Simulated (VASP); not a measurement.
# Lattice of Sb across functionals and dispersion corrections

Aim: relax Sb at several levels and hold each cell against experiment. The levels: PBE, LDA, r2SCAN and PBE + D3(BJ). LASPH is on for some levels and off for others; the table marks which. The start is a cell from a database of measured crystal structures.

Program: VASP 6.6.1. Level of theory: PBE; plane waves and PAW (Sb), in the first sound run; inputs show where later runs differ. Results are calculated unless marked as measured.

**What experiment says.**

For Sb, A7 (Sb-I) (quoted from earlier work, 4 K), “Effect of pressure on the Raman modes of antimony” (2006, arxiv:cond-mat/0608676) quotes earlier work: lattice constant a (a, hexagonal cell) 4.3007 Å.

The database entry behind the starting cell differs from later determinations by our own check (c about 1.5 % short, from a theory paper), so it need not match the best structure at ambient conditions.

## 1. Starting point

Before any relaxation, the start is as follows. Symmetry: R-3m, No. 166, trigonal system. The conventional cell has a = 4.337 Å, b = 4.337 Å, c = 11.105 Å, α = 90.00°, β = 90.00°, γ = 120.00°. Nearest to Sb lie 3 Sb at 2.80 Å.

## 2. Relaxation with PBE

Properties are meant for the cell that this level of theory prefers, so cell and atoms are relaxed first (ISIF = 3) until forces and stress are small; EDIFFG sets the threshold. PBE, the usual starting point, adds the gradient of the density.

INCAR

```
SYSTEM = Sb
PREC = Accurate
ENCUT = 520
EDIFF = 1E-06
NELM = 100
ISMEAR = -1
SIGMA = 0.05
LREAL = .FALSE.
ALGO = Normal
GGA = PE
NBANDS = 11
LORBIT = 11
LWAVE = .FALSE.
LCHARG = .FALSE.
KPAR = 2
IBRION = 2
NSW = 60
ISIF = 3
EDIFFG = -0.01
```

POSCAR

```
Sb
1.0
    2.1682650000      1.2518483814      3.7015700000
   -2.1682650000      1.2518483814      3.7015700000
    0.0000000000     -2.5036967628      3.7015700000
Sb
2
Direct
    0.2231200000      0.2231200000      0.2231200000
    0.7768800000      0.7768800000      0.7768800000
```

KPOINTS

```
Automatic mesh
0
Gamma
6 6 6
0 0 0
```

Potentials, in the order of the species: Sb (PBE family, release 64).

Command:

```sh
$ mpirun -np 2 vasp_std
```

The program printed:

```text
[banner, memory and clock lines left out]
running    2 mpi-ranks, on    1 nodes
 distrk:  each k-point on    1 cores,    2 groups
 distr:  one band on    1 cores,    1 groups

 POSCAR found type information on POSCAR Sb
 POSCAR found :  1 types and       2 ions
 LDA part: xc-table for (Slater+PW92), standard interpolation
 POSCAR, INCAR and KPOINTS ok, starting setup
 FFT: planning ... GRIDC
 FFT: planning ... GRID_SOFT
 FFT: planning ... GRID
 WAVECAR not read
 entering main loop
       N       E                     dE             d eps       ncg     rms          rms(c)
DAV:   1     0.370988687312E+02    0.37099E+02   -0.35890E+03   704   0.715E+02
DAV:   2    -0.600952326909E+01   -0.43108E+02   -0.41586E+02   916   0.113E+02
DAV:   3    -0.807239546548E+01   -0.20629E+01   -0.20560E+01   878   0.283E+01
DAV:   4    -0.809064832208E+01   -0.18253E-01   -0.18251E-01   770   0.322E+00
DAV:   5    -0.809087479438E+01   -0.22647E-03   -0.22647E-03   857   0.397E-01    0.338E+00
DAV:   6    -0.807599499826E+01    0.14880E-01   -0.98283E-03   770   0.562E-01    0.207E+00
DAV:   7    -0.807002978892E+01    0.59652E-02   -0.20023E-02   767   0.811E-01    0.856E-02
DAV:   8    -0.807004785416E+01   -0.18065E-04   -0.15530E-03   779   0.246E-01    0.326E-02
DAV:   9    -0.807006975052E+01   -0.21896E-04   -0.73318E-05   821   0.555E-02    0.166E-02
DAV:  10    -0.807007823508E+01   -0.84846E-05   -0.96146E-06   790   0.202E-02    0.292E-03
DAV:  11    -0.807007823672E+01   -0.16401E-08   -0.12706E-06   712   0.693E-03
   1 F= -.80700782E+01 E0= -.80687338E+01  d E =-.807008E+01
 curvature:   0.00 expect dE= 0.000E+00 dE for cont linesearch  0.000E+00
 trial: gam= 0.00000 g(F)=  0.249E+00 g(S)=  0.434E+00 ort = 0.000E+00 (trialstep = 0.100E+01)
 search vector abs. value=  0.683E+00
 bond charge predicted
       N       E                     dE             d eps       ncg     rms          rms(c)
DAV:   1    -0.856634967252E+01   -0.49627E+00   -0.12294E+01   707   0.164E+01    0.265E+00
DAV:   2    -0.831600603168E+01    0.25034E+00   -0.40600E-01   764   0.384E+00    0.168E+00
DAV:   3    -0.817987736619E+01    0.13613E+00   -0.31494E-01   710   0.249E+00    0.345E-01
DAV:   4    -0.817946712317E+01    0.41024E-03   -0.71513E-03   788   0.573E-01    0.275E-01
DAV:   5    -0.817896822190E+01    0.49890E-03   -0.11819E-03   770   0.197E-01    0.342E-02
DAV:   6    -0.817897706870E+01   -0.88468E-05   -0.85558E-05   773   0.577E-02    0.227E-02
DAV:   7    -0.817898706525E+01   -0.99965E-05   -0.13700E-05   737   0.231E-02    0.946E-03
DAV:   8    -0.817898695010E+01    0.11514E-06   -0.10024E-06   526   0.529E-03
   2 F= -.81789870E+01 E0= -.81773679E+01  d E =-.108909E+00
[... from here on, the cycles between the ionic steps are left out ...]
   3 F= -.82581316E+01 E0= -.82566685E+01  d E =-.188053E+00
   4 F= -.82581734E+01 E0= -.82567147E+01  d E =-.188095E+00
   5 F= -.82849725E+01 E0= -.82837240E+01  d E =-.267991E-01
   6 F= -.82974071E+01 E0= -.82962925E+01  d E =-.392337E-01
   7 F= -.82975322E+01 E0= -.82964190E+01  d E =-.393588E-01
   8 F= -.82976030E+01 E0= -.82965032E+01  d E =-.707758E-04
   9 F= -.82976417E+01 E0= -.82965370E+01  d E =-.109470E-03
  10 F= -.82976775E+01 E0= -.82965727E+01  d E =-.358024E-04
 trial-energy change:   -0.000036  1 .order   -0.000036   -0.000042   -0.000030
 step:   3.6532(harm=  3.6532)  dis= 0.00182  next Energy=    -8.297714 (dE=-0.719E-04)
 bond charge predicted
       N       E                     dE             d eps       ncg     rms          rms(c)
DAV:   1    -0.829774368045E+01   -0.66281E-04   -0.63582E-03   764   0.412E-01    0.319E-02
DAV:   2    -0.829772821623E+01    0.15464E-04   -0.21751E-04   746   0.992E-02    0.199E-02
DAV:   3    -0.829771290572E+01    0.15311E-04   -0.54663E-05   788   0.366E-02    0.348E-03
DAV:   4    -0.829771321426E+01   -0.30854E-06   -0.34103E-06   740   0.119E-02
  11 F= -.82977132E+01 E0= -.82966075E+01  d E =-.715326E-04
 curvature:  -2.13 expect dE=-0.120E-04 dE for cont linesearch -0.779E-07
 trial: gam= 0.12967 g(F)=  0.369E-05 g(S)=  0.193E-05 ort =-0.130E-05 (trialstep = 0.158E+01)
 search vector abs. value=  0.606E-05
 reached required accuracy - stopping structural energy minimisation
```

Wall time 47 s (2 MPI ranks of AMD EPYC 9R45, shared host); peak memory 0.41 GiB; 92 s of CPU time.

Lines that name or quote the potential files are left out of all logs, and their timing lines are given in words.

Parts of OUTCAR (step 2):

```text
ion  position               nearest neighbor table
   1  0.223  0.223  0.223-   2 2.80   2 2.80   2 2.80   2 3.50   2 3.50   2 3.50
   2  0.777  0.777  0.777-   1 2.80   1 2.80   1 2.80   1 3.50   1 3.50   1 3.50

  LATTYP: Found a trigonal (rhomboedric) cell.
 ALAT       =     4.4687937908
 COS(alpha) =     0.5291592045

 Subroutine GETGRP returns: Found 12 space group operations
 (whereof 12 operations were pure point group operations)

The static configuration has the point symmetry D_3d.

 Found     32 irreducible k-points:

   k-points           NKPTS =     32   k-points in BZ     NKDIM =     32   number of bands    NBANDS=     11

   dimension x,y,z NGX =    36 NGY =   36 NGZ =   36
   dimension x,y,z NGXF=    72 NGYF=   72 NGZF=   72

   ENCUT  =  520.0 eV  38.22 Ry    6.18 a.u.   8.31  8.31  8.31*2*pi/ulx,y,z

   NELECT =      10.0000    total number of electrons

 k-points in reciprocal lattice and weights: Automatic mesh
   0.00000000  0.00000000  0.00000000       0.005
   0.16666667 -0.00000000  0.00000000       0.028
   0.33333333 -0.00000000 -0.00000000       0.028
   0.50000000 -0.00000000  0.00000000       0.014
   0.16666667  0.16666667  0.00000000       0.028
   0.33333333  0.16666667  0.00000000       0.056
   0.50000000  0.16666667  0.00000000       0.056
  -0.33333333  0.16666667  0.00000000       0.056
  -0.16666667  0.16666667  0.00000000       0.028
[...]
-0.33333333  0.50000000  0.33333333       0.028
   0.50000000  0.50000000  0.50000000       0.005

 average (electrostatic) potential at core
       1 -86.5568       2 -86.5568

 E-fermi :   6.5012

 k-point     1 :       0.0000    0.0000    0.0000
  band No.  band energies     occupation
      1      -5.7592      2.00000
      2       1.4467      2.00000
      3       4.6099      2.00000
      4       4.8550      2.00000
      5       4.8550      2.00000
      6       8.4125      0.00000
      7       9.0915      0.00000
      8       9.0915      0.00000
      9      11.7690      0.00000
     10      11.7690      0.00000
    ...

 k-point     2 :       0.1667   -0.0000    0.0000
  band No.  band energies     occupation
      1      -5.4712      2.00000
      2       0.4699      2.00000
      3       4.6281      2.00000
      4       4.7707      2.00000
      5       5.1475      2.00000
      6       8.2066      0.00000
      7       8.4695      0.00000
      8       8.5587      0.00000
      9      11.1592      0.00000
     10      11.6583      0.00000
    ...

 k-point     3 :       0.3333   -0.0000   -0.0000
  band No.  band energies     occupation
      1      -4.6290      2.00000
      2      -1.3618      2.00000
      3       4.6330      2.00000
      4       4.6489      2.00000
      5       5.6766      2.00000
      6       7.1678      0.00000
      7       7.3971      0.00000
      8       7.6474      0.00000
      9      12.1429      0.00000
     10      12.9039      0.00000
    ...

  Total       -0.0047236     -0.0047236      0.0059563     -0.0000000      0.0000000      0.0000000
  in kB       -0.1178324     -0.1178324      0.1485804     -0.0000000      0.0000000      0.0000000
  external PRESSURE =      -0.0290281 kB  Pullay stress =       0.0000000 kB

  energy-cutoff  :      520.00
  volume of cell :       64.23
      direct lattice vectors                 reciprocal lattice vectors
     2.189327872  1.264009036  3.868217105     0.228380594  0.131855597  0.086172344
    -2.189327872  1.264009036  3.868217105    -0.228380594  0.131855597  0.086172344
    -0.000000000 -2.528018073  3.868217105     0.000000000 -0.263711195  0.086172344

 POSITION                                       TOTAL-FORCE (eV/Angst)
 -----------------------------------------------------------------------------------
     -0.00000      0.00000      2.68842        -0.000000      0.000000      0.006188
     -0.00000      0.00000      8.91623         0.000000      0.000000     -0.006188
 -----------------------------------------------------------------------------------
    total drift:                               -0.000000      0.000000      0.000000

  FREE ENERGIE OF THE ION-ELECTRON SYSTEM (eV)
  ---------------------------------------------------
  free  energy   TOTEN  =        -8.2977132143 eV

  energy  without entropy=       -8.2955018400  energy(sigma->0) =       -8.29660753

 reached required accuracy - stopping structural energy minimisation

 total charge
# of ion       s       p       d       tot
------------------------------------------
    1        1.218   1.129   0.031   2.378
    2        1.218   1.129   0.031   2.378
--------------------------------------------------
tot          2.437   2.258   0.061   4.756

[... 3 further parts left out ...]
```

CONTCAR:

```
Sb
   1.00000000000000
     2.1893278721329001    1.2640090362952723    3.8682171048607352
    -2.1893278721329001    1.2640090362952723    3.8682171048607352
    -0.0000000000000000   -2.5280180725905446    3.8682171048607352
  Sb
     2
Direct
     0.2316676252507176    0.2316676252507176    0.2316676252507176
     0.7683323747492823    0.7683323747492823    0.7683323747492823
```

The k-mesh is coarse for a metal. The run keeps the 12 symmetry operations of its start, so it cannot find a distortion of lower symmetry.

Step by step:

```
step  energy less that of the first step (eV)  largest force (eV/Å)  pressure (GPa)  volume (Å³)
   1                                   0.0000                1.6075            6.50        60.28
   2                                  -0.1089                0.2247           -4.19        71.59
   3                                  -0.1881                0.3896           -0.92        66.72
   4                                  -0.1881                0.4101           -0.82        66.58
   5                                  -0.2149                0.2323           -0.53        65.67
   6                                  -0.2273                0.0148           -0.18        64.62
   7                                  -0.2275                0.0092           -0.15        64.51
   8                                  -0.2275                0.0264            0.10        64.19
   9                                  -0.2276                0.0124            0.01        64.31
  10                                  -0.2276                0.0109            0.01        64.29
  11                                  -0.2276                0.0062            0.00        64.23
```

```
conventional cell, symmetrised  before   after  change
                         a (Å)   4.337   4.379  +1.0 %
                         b (Å)   4.337   4.379  +1.0 %
                         c (Å)  11.105  11.605  +4.5 %
              volume (Å³/atom)   30.14   32.11  +6.5 %
```

The atoms that moved most (Å, as changes of fractional coordinates times the final cell):

```
atom     dx     dy      dz  length
 Sb1  0.000  0.000   0.099   0.099
 Sb2  0.000  0.000  -0.099   0.099
```

Final coordinates:

```xyz
2
Lattice="2.1893 1.2640 3.8682 -2.1893 1.2640 3.8682 0.0000 -2.5280 3.8682" Properties=species:S:1:pos:R:3 pbc="T T T"
Sb    0.0000    0.0000    2.6884
Sb    0.0000    0.0000    8.9162
```

Numbers from this step:

```
electrons                       : 10
bands                           : 11
irreducible k-points            : 32
symmetry operations             : 12
free energy (TOTEN)             : -8.298 eV
energy at zero smearing         : -8.297 eV
Fermi energy                    : 6.501 eV
pressure                        : -0.002903 GPa
metallic                        : yes
SCF cycles over all ionic steps : 62
```

It ends with a largest force of 0.006 eV/Å and a pressure of 0.00 GPa. The volume lies +6.5 % from that of the database's start. The conventional cell has a = 4.379 and c = 11.605 Å.

(Part 1 of 3 ends here.)

[Lines on the potential files, build, host, timing and source positions are cut from VASP's logs without a mark.]

[Logs are printed without paths, hosts, clocks, repeated set-up lines and the standing remarks that a program may print on its own settings, such as how far it seeks lower states.]

[Hosts, paths, dates, database ids (printed as entryN), source tags and the programs' standing remarks are cut or masked in the printed files.]

[A measured line is paired with the nearest computed mode of its activity, which favours agreement.]

[In band tables of VASP the shares of atoms and orbitals are scaled to a sum of 1 inside the atoms' spheres.]
